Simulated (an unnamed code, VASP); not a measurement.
## Cross-check of ZnTePbO between VASP and the unnamed code

Aim: how closely do two programs agree when they are given the same cell, functional and k mesh? The cell is invented: As first built, before any earlier steps moved the atoms: it takes the ZnCdTe2 structure with some of its atoms replaced by other elements, volume scaled by an estimate. It may not be a known or stable phase. The cell comes out of the VASP series on this material, whose earlier steps may have relaxed, scaled or displaced it; both programs get it as it stands.

Program: the unnamed code. Level of theory: plane waves, with VASP 6.6.1 beside it; relaxation of cell and atoms at BLYP. Results are calculated unless marked as measured.

## Step 1: Set-up

Symmetry: R3m, No. 160, trigonal system. Conventional cell: a = 4.337 Å, b = 4.337 Å, c = 20.292 Å, α = 90.00°, β = 90.00°, γ = 120.00°. Pb has 3 O at 2.55 Å and 1 Te at 3.25 Å nearest. Nearest to Te lie 3 Zn at 2.71 Å and 1 Pb at 3.25 Å. Zn has 1 O at 2.01 Å and 3 Te at 2.71 Å nearest. Nearest to O lie 1 Zn at 2.01 Å and 3 Pb at 2.55 Å. As first built, before any earlier steps moved the atoms: sites of the ZnCdTe2 structure (space group 160) filled with other elements, volume scaled by an estimate. Farther neighbours and most contacts between anions are not listed.

As a file:

```cif
data_structure
_symmetry_space_group_name_H-M 'P 1'
_symmetry_Int_Tables_number 1
_cell_length_a 7.2125
_cell_length_b 7.2125
_cell_length_c 7.2125
_cell_angle_alpha 34.993
_cell_angle_beta 34.993
_cell_angle_gamma 34.993
_cell_volume 110.17
loop_
_atom_site_label
_atom_site_type_symbol
_atom_site_fract_x
_atom_site_fract_y
_atom_site_fract_z
_atom_site_occupancy
Pb1 Pb 0.02432 0.02432 0.02432 1
Te2 Te 0.86409 0.86409 0.86409 1
Zn3 Zn 0.48023 0.48023 0.48023 1
O4 O 0.38136 0.38136 0.38136 1
```

## Step 2: VASP: relaxation of cell and atoms, BLYP

The relaxed volume is the usual yardstick between codes: its relative difference is about their pressure difference at one cell divided by the bulk modulus.

Lines of VASP's logs that name or quote its potential files are left out.

Contents of INCAR:

```
SYSTEM = ZnTePbO
PREC = Accurate
ENCUT = 520
EDIFF = 1E-06
NELM = 100
ISMEAR = -1
SIGMA = 0.05
LREAL = .FALSE.
ALGO = Normal
GGA = B5
ALDAX = 1
AGGAX = 1
AGGAC = 1
ALDAC = 0
NBANDS = 25
LORBIT = 11
LWAVE = .FALSE.
LCHARG = .FALSE.
KPAR = 2
IBRION = 2
NSW = 60
ISIF = 3
EDIFFG = -0.01
```

Contents of POSCAR:

```
ZnTePbO
1.0
    2.1684166011      1.2519359251      6.7639421288
   -2.1684166011      1.2519359251      6.7639421288
    0.0000000000     -2.5038718503      6.7639421288
Pb Te Zn O
1 1 1 1
Direct
    0.0243179442      0.0243179442      0.0243179442
    0.8640905081      0.8640905081      0.8640905081
    0.4802301771      0.4802301771      0.4802301771
    0.3813613705      0.3813613705      0.3813613705
```

Contents of KPOINTS:

```
Automatic mesh
0
Gamma
6 6 6
0 0 0
```

PAW data sets: Pb_d, Te, Zn and O (PBE family, release 64).

Command:

```
mpirun -np 2 vasp_std
```

Numbers of over 12 decimals in the logs are rounded to 6 here.

The program printed:

```text
[banner, memory and clock lines left out]
running    2 mpi-ranks, on    1 nodes
 distrk:  each k-point on    1 cores,    2 groups
 distr:  one band on    1 cores,    1 groups

 POSCAR found type information on POSCAR PbTeZnO
 POSCAR found :  4 types and       4 ions
|                                                                             |
|               ----> ADVICE to this user running VASP <----                  |
|                                                                             |
|     You enforced a specific xc type in the INCAR file but a different       |
|     [... a line on the potential file left out ...]
|     I HOPE YOU KNOW WHAT YOU ARE DOING!                                     |
|                                                                             |

 LDA part: xc-table for (Slater(with rela. corr.)+VWN5), standard interpolation
 POSCAR, INCAR and KPOINTS ok, starting setup
 FFT: planning ... GRIDC
 FFT: planning ... GRID_SOFT
 FFT: planning ... GRID
 WAVECAR not read
 entering main loop
       N       E                     dE             d eps       ncg     rms          rms(c)
DAV:   1     0.322654153912E+03    0.32265E+03   -0.16952E+04  1600   0.162E+03
DAV:   2     0.240309153505E+02   -0.29862E+03   -0.29021E+03  1626   0.384E+02
DAV:   3    -0.156891618805E+02   -0.39720E+02   -0.39173E+02  2177   0.141E+02
DAV:   4    -0.171624012368E+02   -0.14732E+01   -0.14695E+01  1757   0.305E+01
DAV:   5    -0.172055219517E+02   -0.43121E-01   -0.43111E-01  2216   0.536E+00    0.109E+01
DAV:   6    -0.141584208837E+02    0.30471E+01   -0.13592E+01  2481   0.575E+01    0.660E+00
DAV:   7    -0.139349849503E+02    0.22344E+00   -0.43296E+00  1621   0.132E+01    0.321E+00
DAV:   8    -0.139295255888E+02    0.54594E-02   -0.85331E-01  1700   0.580E+00    0.134E+00
DAV:   9    -0.139195842874E+02    0.99413E-02   -0.77561E-02  2223   0.301E+00    0.485E-01
DAV:  10    -0.139215783834E+02   -0.19941E-02   -0.24407E-02  2094   0.161E+00    0.271E-01
DAV:  11    -0.139207808024E+02    0.79758E-03   -0.47430E-03  2375   0.572E-01    0.851E-02
DAV:  12    -0.139209399805E+02   -0.15918E-03   -0.16665E-03  1646   0.232E-01    0.663E-02
DAV:  13    -0.139209111617E+02    0.28819E-04   -0.62927E-05  2329   0.608E-02    0.433E-02
DAV:  14    -0.139208990116E+02    0.12150E-04   -0.47457E-05  1777   0.479E-02    0.150E-02
DAV:  15    -0.139208976922E+02    0.13194E-05   -0.86565E-06  2077   0.210E-02    0.383E-03
DAV:  16    -0.139208976358E+02    0.56436E-07   -0.93512E-07   838   0.593E-03
   1 F= -.13920898E+02 E0= -.13920898E+02  d E =-.139209E+02
 curvature:   0.00 expect dE= 0.000E+00 dE for cont linesearch  0.000E+00
 trial: gam= 0.00000 g(F)=  0.212E-04 g(S)=  0.239E-04 ort = 0.000E+00 (trialstep = 0.100E+01)
 search vector abs. value=  0.451E-04
 bond charge predicted
       N       E                     dE             d eps       ncg     rms          rms(c)
DAV:   1    -0.139212011099E+02   -0.30342E-03   -0.12189E-02  1784   0.137E+00    0.116E-01
DAV:   2    -0.139209777656E+02    0.22334E-03   -0.14576E-03  1921   0.529E-01    0.451E-02
DAV:   3    -0.139209397130E+02    0.38053E-04   -0.15851E-04  2415   0.162E-01    0.248E-02
DAV:   4    -0.139209294788E+02    0.10234E-04   -0.38138E-05  1908   0.594E-02    0.928E-03
DAV:   5    -0.139209279592E+02    0.15195E-05   -0.34814E-06  1686   0.208E-02    0.465E-03
DAV:   6    -0.139209272205E+02    0.73870E-06   -0.89196E-07   820   0.106E-02
   2 F= -.13920927E+02 E0= -.13920927E+02  d E =-.295848E-04
 trial-energy change:   -0.000030  1 .order   -0.000024   -0.000045   -0.000003
 step:   1.0446(harm=  1.0803)  dis= 0.00053  next Energy=   -13.920927 (dE=-0.297E-04)
 reached required accuracy - stopping structural energy minimisation
```

OUTCAR, selected parts (step 2):

```text
ion  position               nearest neighbor table
   1  0.024  0.024  0.024-   4 2.55   4 2.55   4 2.55   2 3.25   3 3.53   3 3.53   3 3.53
   2  0.864  0.864  0.864-   3 2.71   3 2.71   3 2.71   1 3.25
   3  0.480  0.480  0.480-   4 2.01   2 2.71   2 2.71   2 2.71   1 3.53   1 3.53   1 3.53
   4  0.381  0.381  0.381-   3 2.01   1 2.55   1 2.55   1 2.55

  LATTYP: Found a trigonal (rhomboedric) cell.
 ALAT       =     7.2125090806
 COS(alpha) =     0.8192231956

 Subroutine GETGRP returns: Found  6 space group operations
 (whereof  6 operations were pure point group operations)

The static configuration has the point symmetry C_3v.

 Found     32 irreducible k-points:

   k-points           NKPTS =     32   k-points in BZ     NKDIM =     32   number of bands    NBANDS=     25

   dimension x,y,z NGX =    54 NGY =   54 NGZ =   54
   dimension x,y,z NGXF=   108 NGYF=  108 NGZF=  108

   ENCUT  =  520.0 eV  38.22 Ry    6.18 a.u.  13.41 13.41 13.41*2*pi/ulx,y,z

   NELECT =      38.0000    total number of electrons

 k-points in reciprocal lattice and weights: Automatic mesh
   0.00000000  0.00000000  0.00000000       0.005
   0.16666667 -0.00000000 -0.00000000       0.028
   0.33333333 -0.00000000  0.00000000       0.028
   0.50000000 -0.00000000  0.00000000       0.014
   0.16666667  0.16666667 -0.00000000       0.028
   0.33333333  0.16666667 -0.00000000       0.056
   0.50000000  0.16666667  0.00000000       0.056
  -0.33333333  0.16666667 -0.00000000       0.056
  -0.16666667  0.16666667  0.00000000       0.028
[...]
-0.33333333  0.50000000  0.33333333       0.028
   0.50000000  0.50000000  0.50000000       0.005

 average (electrostatic) potential at core
       1 -94.2992       2 -90.3960       3 -35.4547       4 -71.3236

 E-fermi :   4.0712

 k-point     1 :       0.0000    0.0000    0.0000
  band No.  band energies     occupation
    ...
     15       0.9234      2.00000
     16       0.9234      2.00000
     17       2.2193      2.00000
     18       3.3679      2.00000
     19       3.3679      2.00000
     20       5.5254      0.00000
     21       7.0134      0.00000
     22       7.3502      0.00000
     23       7.3502      0.00000
     24       8.6974      0.00000
    ...

 k-point     2 :       0.1667   -0.0000   -0.0000
  band No.  band energies     occupation
    ...
     15       0.7793      2.00000
     16       1.0158      2.00000
     17       2.0635      2.00000
     18       2.2631      2.00000
     19       3.0579      2.00000
     20       6.2710      0.00000
     21       6.6176      0.00000
     22       7.0999      0.00000
     23       7.5246      0.00000
     24       8.6693      0.00000
    ...

 k-point     3 :       0.3333   -0.0000    0.0000
  band No.  band energies     occupation
    ...
     15       0.4280      2.00000
     16       0.5130      2.00000
     17       1.3401      2.00000
     18       2.4529      2.00000
     19       2.5541      2.00000
     20       5.5536      0.00000
     21       6.3956      0.00000
     22       6.8878      0.00000
     23       7.8280      0.00000
     24       8.9558      0.00000
    ...

  Total       -0.0097248     -0.0097248     -0.0058561      0.0000000      0.0000000      0.0000000
  in kB       -0.1413011     -0.1413011     -0.0850893      0.0000000      0.0000000      0.0000000
  external PRESSURE =      -0.1225639 kB  Pullay stress =       0.0000000 kB

  energy-cutoff  :      520.00
  volume of cell :      110.27
      direct lattice vectors                 reciprocal lattice vectors
     2.168847255  1.252184563  6.767036444     0.230537212  0.133100720  0.049258392
    -2.168847255  1.252184563  6.767036444    -0.230537212  0.133100720  0.049258392
     0.000000000 -2.504369126  6.767036444     0.000000000 -0.266201440  0.049258392

 POSITION                                       TOTAL-FORCE (eV/Angst)
 -----------------------------------------------------------------------------------
      0.00000     -0.00000      0.49419         0.000000     -0.000000      0.007667
      0.00000     -0.00000     17.54241         0.000000     -0.000000      0.004552
      0.00000     -0.00000      9.74903         0.000000      0.000000     -0.008786
      0.00000     -0.00000      7.74131         0.000000      0.000000     -0.003433
 -----------------------------------------------------------------------------------
    total drift:                                0.000000     -0.000000      0.001414

  FREE ENERGIE OF THE ION-ELECTRON SYSTEM (eV)
  ---------------------------------------------------
  free  energy   TOTEN  =       -13.9209272205 eV

  energy  without entropy=      -13.9209271481  energy(sigma->0) =      -13.92092718

 reached required accuracy - stopping structural energy minimisation

 total charge
# of ion       s       p       d       tot
------------------------------------------
    1        1.482   0.453   9.840  11.775
    2        1.369   2.059   0.019   3.446
    3        0.536   0.413   9.795  10.744
    4        1.571   3.320   0.000   4.891
--------------------------------------------------
tot          4.958   6.244  19.653  30.856

[... 3 further parts left out ...]
```

CONTCAR:

```
ZnTePbO
   1.00000000000000
     2.1688472545747137    1.2521845630095250    6.7670364439648099
    -2.1688472545747137    1.2521845630095250    6.7670364439648099
     0.0000000000000000   -2.5043691261191152    6.7670364439648178
  Pb              Te              Zn              O
     1     1     1     1
Direct
     0.0243430257947285    0.0243430257947285    0.0243430257947285
     0.8641109757063862    0.8641109757063862    0.8641109757063862
     0.4802215922075440    0.4802215922075440    0.4802215922075440
     0.3813244061913395    0.3813244061913395    0.3813244061913395
```

[end of part 1 of 2]

[Lines on the potential files, build, host, timing and source positions are cut from VASP's logs without a mark.]

[Logs are printed without paths, hosts, clocks, repeated set-up lines and the standing remarks that a program may print on its own settings, such as how far it seeks lower states.]

[Hosts, paths, dates, database ids (printed as entryN), source tags and the programs' standing remarks are cut or masked in the printed files.]
